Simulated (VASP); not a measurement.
# InSe: formation energy of a vacancy on the Se site, part 4 of 7

Aim: the formation energy and local structure of a vacancy on the Se site in InSe. The start is a cell from a database of measured crystal structures.

VASP 6.6.1, plane waves and PAW; the level of theory is named at each step.

So far. Step 2 (The host at zero pressure): The run ended after 19 ionic steps, 1.943 eV below its first step, once forces and stress met EDIFFG = -0.02.

The database entry behind the starting cell differs from later determinations by our own check (c about 1.7 % long), so it need not match the best structure at ambient conditions.

## Step 4: The supercell without the defect

This step: r2SCAN; plane waves and PAW (In, Se) (VASP 6.6.1).

System of this step: InSe. The structure is hexagonal, space group P6_3/mmc (No. 194). Conventional cell: a = 4.053 Å, b = 4.053 Å, c = 17.338 Å, α = 90.00°, β = 90.00°, γ = 120.00°. Nearest to In lie 3 Se at 2.66 Å and 1 In at 2.79 Å. Nearest to Se lie 3 In at 2.66 Å. Farther neighbours and most contacts between anions are not listed.

The same cell, mesh and cutoff without the defect give the energy to subtract and, in a gapped host, the band edges to count from, so that most errors cancel.

INCAR reads:

```
SYSTEM = InSe
PREC = Normal
ENCUT = 300
EDIFF = 1E-05
NELM = 120
ISMEAR = 0
SIGMA = 0.05
LREAL = Auto
ALGO = Normal
METAGGA = R2SCAN
LASPH = .TRUE.
NBANDS = 96
LORBIT = 11
LWAVE = .FALSE.
LCHARG = .FALSE.
NCORE = 4
```

POSCAR reads:

```
InSe
1.0
    8.1054385326      0.0000000000      0.0000000000
   -4.0527192664      7.0195156780      0.0000000000
    0.0000000000      0.0000000000     17.3381553479
In Se
16 16
Direct
    0.3333333334      0.1666666666      0.8304221673
    0.3333333333      0.6666666666      0.8304221673
    0.8333333333      0.1666666666      0.8304221673
    0.8333333333      0.6666666666      0.8304221673
    0.1666666666      0.3333333334      0.3304221673
    0.1666666666      0.8333333333      0.3304221673
    0.6666666666      0.3333333334      0.3304221673
    0.6666666666      0.8333333333      0.3304221673
    0.3333333334      0.1666666666      0.6695778327
    0.3333333333      0.6666666666      0.6695778327
    0.8333333333      0.1666666666      0.6695778327
    0.8333333333      0.6666666666      0.6695778327
    0.1666666666      0.3333333334      0.1695778327
    0.1666666666      0.8333333333      0.1695778327
    0.6666666666      0.3333333334      0.1695778327
    0.6666666666      0.8333333333      0.1695778327
    0.3333333334      0.1666666666      0.4034787477
    0.3333333333      0.6666666666      0.4034787477
    0.8333333333      0.1666666666      0.4034787477
    0.8333333333      0.6666666666      0.4034787477
    0.1666666666      0.3333333334      0.9034787477
    0.1666666666      0.8333333333      0.9034787477
    0.6666666666      0.3333333334      0.9034787477
    0.6666666666      0.8333333333      0.9034787477
    0.3333333334      0.1666666666      0.0965212523
    0.3333333333      0.6666666666      0.0965212523
    0.8333333333      0.1666666666      0.0965212523
    0.8333333333      0.6666666666      0.0965212523
    0.1666666666      0.3333333334      0.5965212523
    0.1666666666      0.8333333333      0.5965212523
    0.6666666666      0.3333333334      0.5965212523
    0.6666666666      0.8333333333      0.5965212523
```

KPOINTS reads:

```
Automatic mesh
0
Gamma
2 2 1
0 0 0
```

The projector-augmented-wave data sets are In and Se (PBE family, release 64).

On the command line:

```
> mpirun -np 4 vasp_std
```

The log of the run:

```text
[banner, memory and clock lines left out]
running    4 mpi-ranks, on    1 nodes
 distrk:  each k-point on    4 cores,    1 groups
 distr:  one band on    4 cores,    1 groups

 POSCAR found type information on POSCAR InSe
 POSCAR found :  2 types and      32 ions
 [... a notice as in an earlier step ...]

 LDA part: xc-table for (None), standard interpolation
 POSCAR, INCAR and KPOINTS ok, starting setup
 FFT: planning ... GRIDC
 FFT: planning ... GRID_SOFT
 FFT: planning ... GRID
 WAVECAR not read
 entering main loop
       N       E                     dE             d eps       ncg     rms          rms(c)
DAV:   1     0.105971022164E+03    0.10597E+03   -0.38460E+04   392   0.794E+02
DAV:   2    -0.560488805110E+03   -0.66646E+03   -0.63664E+03   472   0.166E+02
DAV:   3    -0.630060712763E+03   -0.69572E+02   -0.68645E+02   464   0.580E+01
DAV:   4    -0.631804942269E+03   -0.17442E+01   -0.17266E+01   448   0.976E+00
DAV:   5    -0.631862418219E+03   -0.57476E-01   -0.57373E-01   472   0.152E+00    0.178E+01
DAV:   6    -0.610922302720E+03    0.20940E+02   -0.13536E+01   440   0.880E+00    0.127E+01
DAV:   7    -0.611229680908E+03   -0.30738E+00   -0.45666E+00   448   0.425E+00    0.360E+00
DAV:   8    -0.611213085069E+03    0.16596E-01   -0.24940E-01   448   0.130E+00    0.162E+00
DAV:   9    -0.611231118128E+03   -0.18033E-01   -0.71910E-02   416   0.690E-01    0.481E-01
DAV:  10    -0.611230972022E+03    0.14611E-03   -0.30863E-03   440   0.145E-01    0.240E-01
DAV:  11    -0.611231758555E+03   -0.78653E-03   -0.17001E-03   424   0.104E-01    0.949E-02
DAV:  12    -0.611231725594E+03    0.32961E-04   -0.21574E-04   448   0.390E-02    0.147E-02
DAV:  13    -0.611231735935E+03   -0.10340E-04   -0.40387E-05   376   0.145E-02    0.626E-03
DAV:  14    -0.611231739069E+03   -0.31349E-05   -0.33688E-06   240   0.564E-03
   1 F= -.61123174E+03 E0= -.61123174E+03  d E =-.194455E-11
```

Wall time 41 s (4 MPI ranks of AMD EPYC 9R45, shared host); peak memory 0.65 GiB.

Parts of OUTCAR (step 4):

```text
  LATTYP: Found a hexagonal cell.
 ALAT       =     8.1054385326
 C/A-ratio  =     2.1390767789

 Found      2 irreducible k-points:

   k-points           NKPTS =      2   k-points in BZ     NKDIM =      2   number of bands    NBANDS=     96

   dimension x,y,z NGX =    36 NGY =   36 NGZ =   80
   dimension x,y,z NGXF=    72 NGYF=   72 NGZF=  160

   ENCUT  =  300.0 eV  22.05 Ry    4.70 a.u.  11.45 11.45 24.49*2*pi/ulx,y,z

   NELECT =     144.0000    total number of electrons

 E-fermi :   2.4528

 k-point     1 :       0.0000    0.0000    0.0000
  band No.  band energies     occupation
    ...
     68       1.0016      2.00000
     69       1.0016      2.00000
     70       1.0815      2.00000
     71       1.0815      2.00000
     72       2.2182      2.00000
     73       3.1073      0.00000
     74       3.8701      0.00000
     75       3.8701      0.00000
     76       3.8701      0.00000
     77       3.9053      0.00000
    ...

 k-point     2 :       0.5000    0.0000    0.0000
  band No.  band energies     occupation
    ...
     68       1.0716      2.00000
     69       1.3502      2.00000
     70       1.3502      2.00000
     71       1.6739      2.00000
     72       1.6739      2.00000
     73       4.5488      0.00000
     74       4.5488      0.00000
     75       4.5942      0.00000
     76       4.5942      0.00000
     77       4.6284      0.00000
    ...

  Total        1.8239355      1.8239355      0.6122975     -0.0000000     -0.0000000      0.0000000
  in kB        2.9623304      2.9623304      0.9944581     -0.0000000     -0.0000000      0.0000000
  external PRESSURE =       2.3063730 kB  Pullay stress =       0.0000000 kB

  energy-cutoff  :      300.00
  volume of cell :      986.48
      direct lattice vectors                 reciprocal lattice vectors
     8.105438533  0.000000000  0.000000000     0.123373954  0.071229986  0.000000000
    -4.052719266  7.019515678  0.000000000     0.000000000  0.142459971  0.000000000
     0.000000000  0.000000000 17.338155348     0.000000000  0.000000000  0.057676263

 POSITION                                       TOTAL-FORCE (eV/Angst)
 -----------------------------------------------------------------------------------
      2.02636      1.16992     14.39799         0.000000      0.000000      0.013180
     -0.00000      4.67968     14.39799         0.000000     -0.000000      0.013180
      6.07908      1.16992     14.39799        -0.000000      0.000000      0.013180
      4.05272      4.67968     14.39799        -0.000000      0.000000      0.013180
     -0.00000      2.33984      5.72891         0.000000      0.000000      0.013180
     -2.02636      5.84960      5.72891        -0.000000      0.000000      0.013180
      4.05272      2.33984      5.72891        -0.000000      0.000000      0.013180
      2.02636      5.84960      5.72891        -0.000000      0.000000      0.013180
      2.02636      1.16992     11.60924         0.000000     -0.000000     -0.013180
     -0.00000      4.67968     11.60924         0.000000      0.000000     -0.013180
      6.07908      1.16992     11.60924         0.000000     -0.000000     -0.013180
      4.05272      4.67968     11.60924         0.000000      0.000000     -0.013180
     -0.00000      2.33984      2.94017         0.000000      0.000000     -0.013180
     -2.02636      5.84960      2.94017        -0.000000     -0.000000     -0.013180
      4.05272      2.33984      2.94017        -0.000000      0.000000     -0.013180
      2.02636      5.84960      2.94017         0.000000     -0.000000     -0.013180
      2.02636      1.16992      6.99558         0.000000      0.000000     -0.007864
     -0.00000      4.67968      6.99558         0.000000      0.000000     -0.007864
      6.07908      1.16992      6.99558        -0.000000      0.000000     -0.007864
      4.05272      4.67968      6.99558         0.000000      0.000000     -0.007864
     -0.00000      2.33984     15.66465         0.000000     -0.000000     -0.007864
     -2.02636      5.84960     15.66465        -0.000000      0.000000     -0.007864
      4.05272      2.33984     15.66465        -0.000000      0.000000     -0.007864
      2.02636      5.84960     15.66465         0.000000      0.000000     -0.007864
      2.02636      1.16992      1.67350         0.000000     -0.000000      0.007864
     -0.00000      4.67968      1.67350         0.000000     -0.000000      0.007864
      6.07908      1.16992      1.67350        -0.000000     -0.000000      0.007864
      4.05272      4.67968      1.67350         0.000000     -0.000000      0.007864
     -0.00000      2.33984     10.34258        -0.000000     -0.000000      0.007864
     -2.02636      5.84960     10.34258        -0.000000      0.000000      0.007864
      4.05272      2.33984     10.34258        -0.000000     -0.000000      0.007864
      2.02636      5.84960     10.34258         0.000000     -0.000000      0.007864
 -----------------------------------------------------------------------------------
    total drift:                                0.000001      0.000001      0.000000

  FREE ENERGIE OF THE ION-ELECTRON SYSTEM (eV)
  ---------------------------------------------------
  free  energy   TOTEN  =      -611.2317390694 eV

  energy  without entropy=     -611.2317390694  energy(sigma->0) =     -611.23173907

 total charge
# of ion       s       p       d       tot
------------------------------------------
    1        1.157   1.254   0.188   2.598
    2        1.157   1.254   0.188   2.598
    3        1.157   1.254   0.188   2.598
    4        1.157   1.254   0.188   2.598
    5        1.157   1.254   0.188   2.598
    6        1.157   1.254   0.188   2.598
    7        1.157   1.254   0.188   2.598
    8        1.157   1.254   0.188   2.598
    9        1.157   1.254   0.188   2.598
   10        1.157   1.254   0.188   2.598
   11        1.157   1.254   0.188   2.598
   12        1.157   1.254   0.188   2.598
   13        1.157   1.254   0.188   2.598
   14        1.157   1.254   0.188   2.598
   15        1.157   1.254   0.188   2.598
   16        1.157   1.254   0.188   2.598
   17        1.466   2.386   0.018   3.870
   18        1.466   2.386   0.018   3.870
   19        1.466   2.386   0.018   3.870
   20        1.466   2.386   0.018   3.870
   21        1.466   2.386   0.018   3.870
   22        1.466   2.386   0.018   3.870
   23        1.466   2.386   0.018   3.870
   24        1.466   2.386   0.018   3.870
   25        1.466   2.386   0.018   3.870
   26        1.466   2.386   0.018   3.870
   27        1.466   2.386   0.018   3.870
   28        1.466   2.386   0.018   3.870
   29        1.466   2.386   0.018   3.870
   30        1.466   2.386   0.018   3.870
   31        1.466   2.386   0.018   3.870
   32        1.466   2.386   0.018   3.870
--------------------------------------------------
tot         41.964  58.229   3.300 103.493

[... 2 parts as in an earlier step ...]

[... 3 further parts left out ...]
```

This step gave:

- electronic cycles: 14
- electrons: 144
- free energy (TOTEN): -611.2317 eV
- Fermi energy: 2.453 eV
- gap on the k-mesh: 0.8891 eV

No direct gap is given, since this cell folds other wave vectors onto the zone centre.

The perfect cell has a gap of 0.89 eV on this mesh, with its valence-band top at 2.218 eV, and charged states follow.

## Step 5: Reference Se

This step: r2SCAN; plane waves and PAW (Se) (VASP 6.6.1).

System of this step: Se. Symmetry: P3_121, No. 152, trigonal system. Conventional cell: a = 4.505 Å, b = 4.505 Å, c = 4.979 Å, α = 90.00°, β = 90.00°, γ = 120.00°. Nearest to Se lie 2 Se at 2.38 Å.

The reference for Se is its crystal, relaxed at the cutoff of the large cell.

INCAR reads:

```
SYSTEM = Se
PREC = Normal
ENCUT = 300
EDIFF = 1E-05
NELM = 120
ISMEAR = 0
SIGMA = 0.1
LREAL = Auto
ALGO = Normal
METAGGA = R2SCAN
LASPH = .TRUE.
NBANDS = 15
LORBIT = 11
LWAVE = .FALSE.
LCHARG = .FALSE.
KPAR = 4
IBRION = 2
NSW = 25
ISIF = 3
EDIFFG = -0.02
POTIM = 0.4
```

POSCAR reads:

```
Se
1.0
    4.5048207049      0.0000000000      0.0000000000
   -2.2524103524      3.9012891699      0.0000000000
    0.0000000000      0.0000000000      4.9787963167
Se
3
Direct
    0.2178929800      0.0000000000      0.3333333300
    0.0000000000      0.2178929800      0.6666666700
    0.7821070200      0.7821070200      0.0000000000
```

KPOINTS reads:

```
Automatic mesh
0
Gamma
7 7 6
0 0 0
```

Potentials, in the order of the species: Se (PBE family, release 64).

On the command line:

```
> mpirun -np 4 vasp_std
```

The log of the run:

```text
[banner, memory and clock lines left out]
running    4 mpi-ranks, on    1 nodes
 distrk:  each k-point on    1 cores,    4 groups
 distr:  one band on    1 cores,    1 groups

 POSCAR found type information on POSCAR Se
 POSCAR found :  1 types and       3 ions
|                                                                             |
|               ----> ADVICE to this user running VASP <----                  |
|                                                                             |
|     You have a (more or less) 'small supercell' and for smaller cells       |
|     it is recommended to use the reciprocal-space projection scheme!        |
|     The real-space optimization is not efficient for small cells and it     |
|     is also less accurate ...                                               |
|     Therefore, set LREAL=.FALSE. in the INCAR file.                         |
|                                                                             |

 [... a notice as in an earlier step ...]

 LDA part: xc-table for (None), standard interpolation
 POSCAR, INCAR and KPOINTS ok, starting setup
 FFT: planning ... GRIDC
 FFT: planning ... GRID_SOFT
 FFT: planning ... GRID
 WAVECAR not read
 entering main loop
       N       E                     dE             d eps       ncg     rms          rms(c)
DAV:   1     0.280418482050E+02    0.28042E+02   -0.53837E+03  1200   0.652E+02
DAV:   2    -0.426334712394E+02   -0.70675E+02   -0.67788E+02  1606   0.139E+02
DAV:   3    -0.464517686499E+02   -0.38183E+01   -0.38071E+01  1403   0.374E+01
DAV:   4    -0.464746672838E+02   -0.22899E-01   -0.22893E-01  1620   0.343E+00
DAV:   5    -0.464748416689E+02   -0.17439E-03   -0.17438E-03  1431   0.284E-01    0.696E+00
DAV:   6    -0.429034828718E+02    0.35714E+01   -0.52490E-01  1200   0.532E+00    0.484E+00
DAV:   7    -0.429185817133E+02   -0.15099E-01   -0.13805E-01  1592   0.266E+00    0.896E-01
DAV:   8    -0.429146341154E+02    0.39476E-02   -0.11228E-02  1375   0.726E-01    0.143E-01
DAV:   9    -0.429150287951E+02   -0.39468E-03   -0.10426E-03  1627   0.194E-01    0.707E-02
DAV:  10    -0.429151989397E+02   -0.17014E-03   -0.20062E-04  1354   0.102E-01    0.435E-02
DAV:  11    -0.429152124568E+02   -0.13517E-04   -0.30021E-05  1529   0.397E-02    0.827E-03
DAV:  12    -0.429152133428E+02   -0.88604E-06   -0.13754E-06   789   0.877E-03
   1 F= -.42915213E+02 E0= -.42915213E+02  d E =-.429152E+02
 curvature:   0.00 expect dE= 0.000E+00 dE for cont linesearch  0.000E+00
 trial: gam= 0.00000 g(F)=  0.112E-03 g(S)=  0.624E-04 ort = 0.000E+00 (trialstep = 0.100E+01)
 search vector abs. value=  0.175E-03
 bond charge predicted
       N       E                     dE             d eps       ncg     rms          rms(c)
DAV:   1    -0.429153270390E+02   -0.11458E-03   -0.46029E-03  1214   0.399E-01    0.476E-02
DAV:   2    -0.429153255083E+02    0.15307E-05   -0.26527E-04  1641   0.966E-02    0.292E-02
DAV:   3    -0.429153160933E+02    0.94150E-05   -0.24999E-05  1071   0.304E-02
   2 F= -.42915316E+02 E0= -.42915316E+02  d E =-.102750E-03
[...]
3 F= -.42915319E+02 E0= -.42915319E+02  d E =-.105306E-03
 curvature:  -0.64 expect dE=-0.531E-04 dE for cont linesearch -0.544E-07
 trial: gam= 0.45356 g(F)=  0.225E-05 g(S)=  0.808E-04 ort = 0.385E-05 (trialstep = 0.106E+01)
 search vector abs. value=  0.122E-03
 bond charge predicted
       N       E                     dE             d eps       ncg     rms          rms(c)
DAV:   1    -0.429154029932E+02   -0.85448E-04   -0.36424E-03  1284   0.342E-01    0.439E-02
DAV:   2    -0.429153827425E+02    0.20251E-04   -0.98556E-05  1557   0.636E-02    0.210E-02
DAV:   3    -0.429153795208E+02    0.32217E-05   -0.29070E-05  1386   0.334E-02
   4 F= -.42915380E+02 E0= -.42915380E+02  d E =-.608717E-04
 trial-energy change:   -0.000061  1 .order   -0.000062   -0.000090   -0.000034
 step:   1.7053(harm=  1.7053)  dis= 0.00055  next Energy=   -42.915391 (dE=-0.723E-04)
 reached required accuracy - stopping structural energy minimisation
```

The job ended after 17 s (4 MPI ranks; peak memory 0.47 GiB).

OUTCAR, selected parts (step 5):

```text
   k-points           NKPTS =     40   k-points in BZ     NKDIM =     40   number of bands    NBANDS=     15

   ENCUT  =  300.0 eV  22.05 Ry    4.70 a.u.   6.36  6.36  7.03*2*pi/ulx,y,z

   NELECT =      18.0000    total number of electrons

 E-fermi :   2.2538

 k-point     1 :       0.0000    0.0000    0.0000
  band No.  band energies     occupation
    ...
      5      -2.2126      2.00000
      6      -1.8973      2.00000
      7      -0.2997      2.00000
      8      -0.2997      2.00000
      9       1.3730      2.00000
     10       4.0233      0.00000
     11       4.0233      0.00000
     12       4.3444      0.00000
     13       8.2513      0.00000
     14       8.7972      0.00000
    ...

  Total        0.0171922      0.0171922      0.0418513      0.0000000      0.0000000     -0.0000000
  in kB        0.3149846      0.3149846      0.7667741      0.0000000      0.0000000     -0.0000000
  external PRESSURE =       0.4655811 kB  Pullay stress =       0.0000000 kB

 POSITION                                       TOTAL-FORCE (eV/Angst)
 -----------------------------------------------------------------------------------
      0.97860     -0.00000      1.66213         0.005338     -0.000000      0.000000
     -0.48930      0.84749      3.32427        -0.002669      0.004623      0.000000
      1.76072      3.04966      0.00000        -0.002669     -0.004623     -0.000000
 -----------------------------------------------------------------------------------
    total drift:                               -0.000002     -0.000013     -0.000001

  FREE ENERGIE OF THE ION-ELECTRON SYSTEM (eV)
  ---------------------------------------------------
  free  energy   TOTEN  =       -42.9153795208 eV

  energy  without entropy=      -42.9153795208  energy(sigma->0) =      -42.91537952

[... 1 part as in an earlier step ...]

[... 15 further parts left out ...]
```

The run keeps the 6 symmetry operations of its start, so it cannot find a distortion of lower symmetry.

Step by step:

```csv
step,energy less that of the first step (eV),largest force (eV/Å),pressure (GPa),volume (Å³)
1,0.0000,0.0311,-0.05,87.50
2,-0.0001,0.0024,0.03,87.42
3,-0.0001,0.0044,0.05,87.39
4,-0.0002,0.0053,0.05,87.45
```

```csv
"conventional cell, symmetrised",before,after,change
a (Å),4.505,4.500,-0.1 %
b (Å),4.505,4.500,-0.1 %
c (Å),4.979,4.986,+0.2 %
volume (Å³/atom),29.17,29.15,-0.1 %
```

The relaxed structure:

```
Se
1.0
     4.50005    0.00000    0.00000
    -2.25002    3.89715    0.00000
     0.00000    0.00000    4.98640
Se
3
Direct
  0.21746 0.00000 0.33333
  0.00000 0.21746 0.66667
  0.78254 0.78254 0.00000
```

Numbers from this step:

| Property | Result |
| --- | --- |
| electronic cycles | 20 |
| electrons | 18 |
| free energy (TOTEN) | -42.92 eV |
| Fermi energy | 2.254 eV |
| gap on the k-mesh | 1.483 eV |
| least direct gap on the k-mesh | 1.693 eV |

The run ended after 4 ionic steps, 0.000 eV below its first step, once forces and stress met EDIFFG = -0.02.

Energy at zero smearing: -42.91538 eV.

(Part 4 of 7 ends here.)

[Lines on the potential files, build, host, timing and source positions are cut from VASP's logs without a mark.]

[Logs are printed without paths, hosts, clocks, repeated set-up lines and the standing remarks that a program may print on its own settings, such as how far it seeks lower states.]

[Hosts, paths, dates, database ids (printed as entryN), source tags and the programs' standing remarks are cut or masked in the printed files.]

[In band tables of VASP the shares of atoms and orbitals are scaled to a sum of 1 inside the atoms' spheres.]

[Runs that stopped without an error message from VASP are left out.]
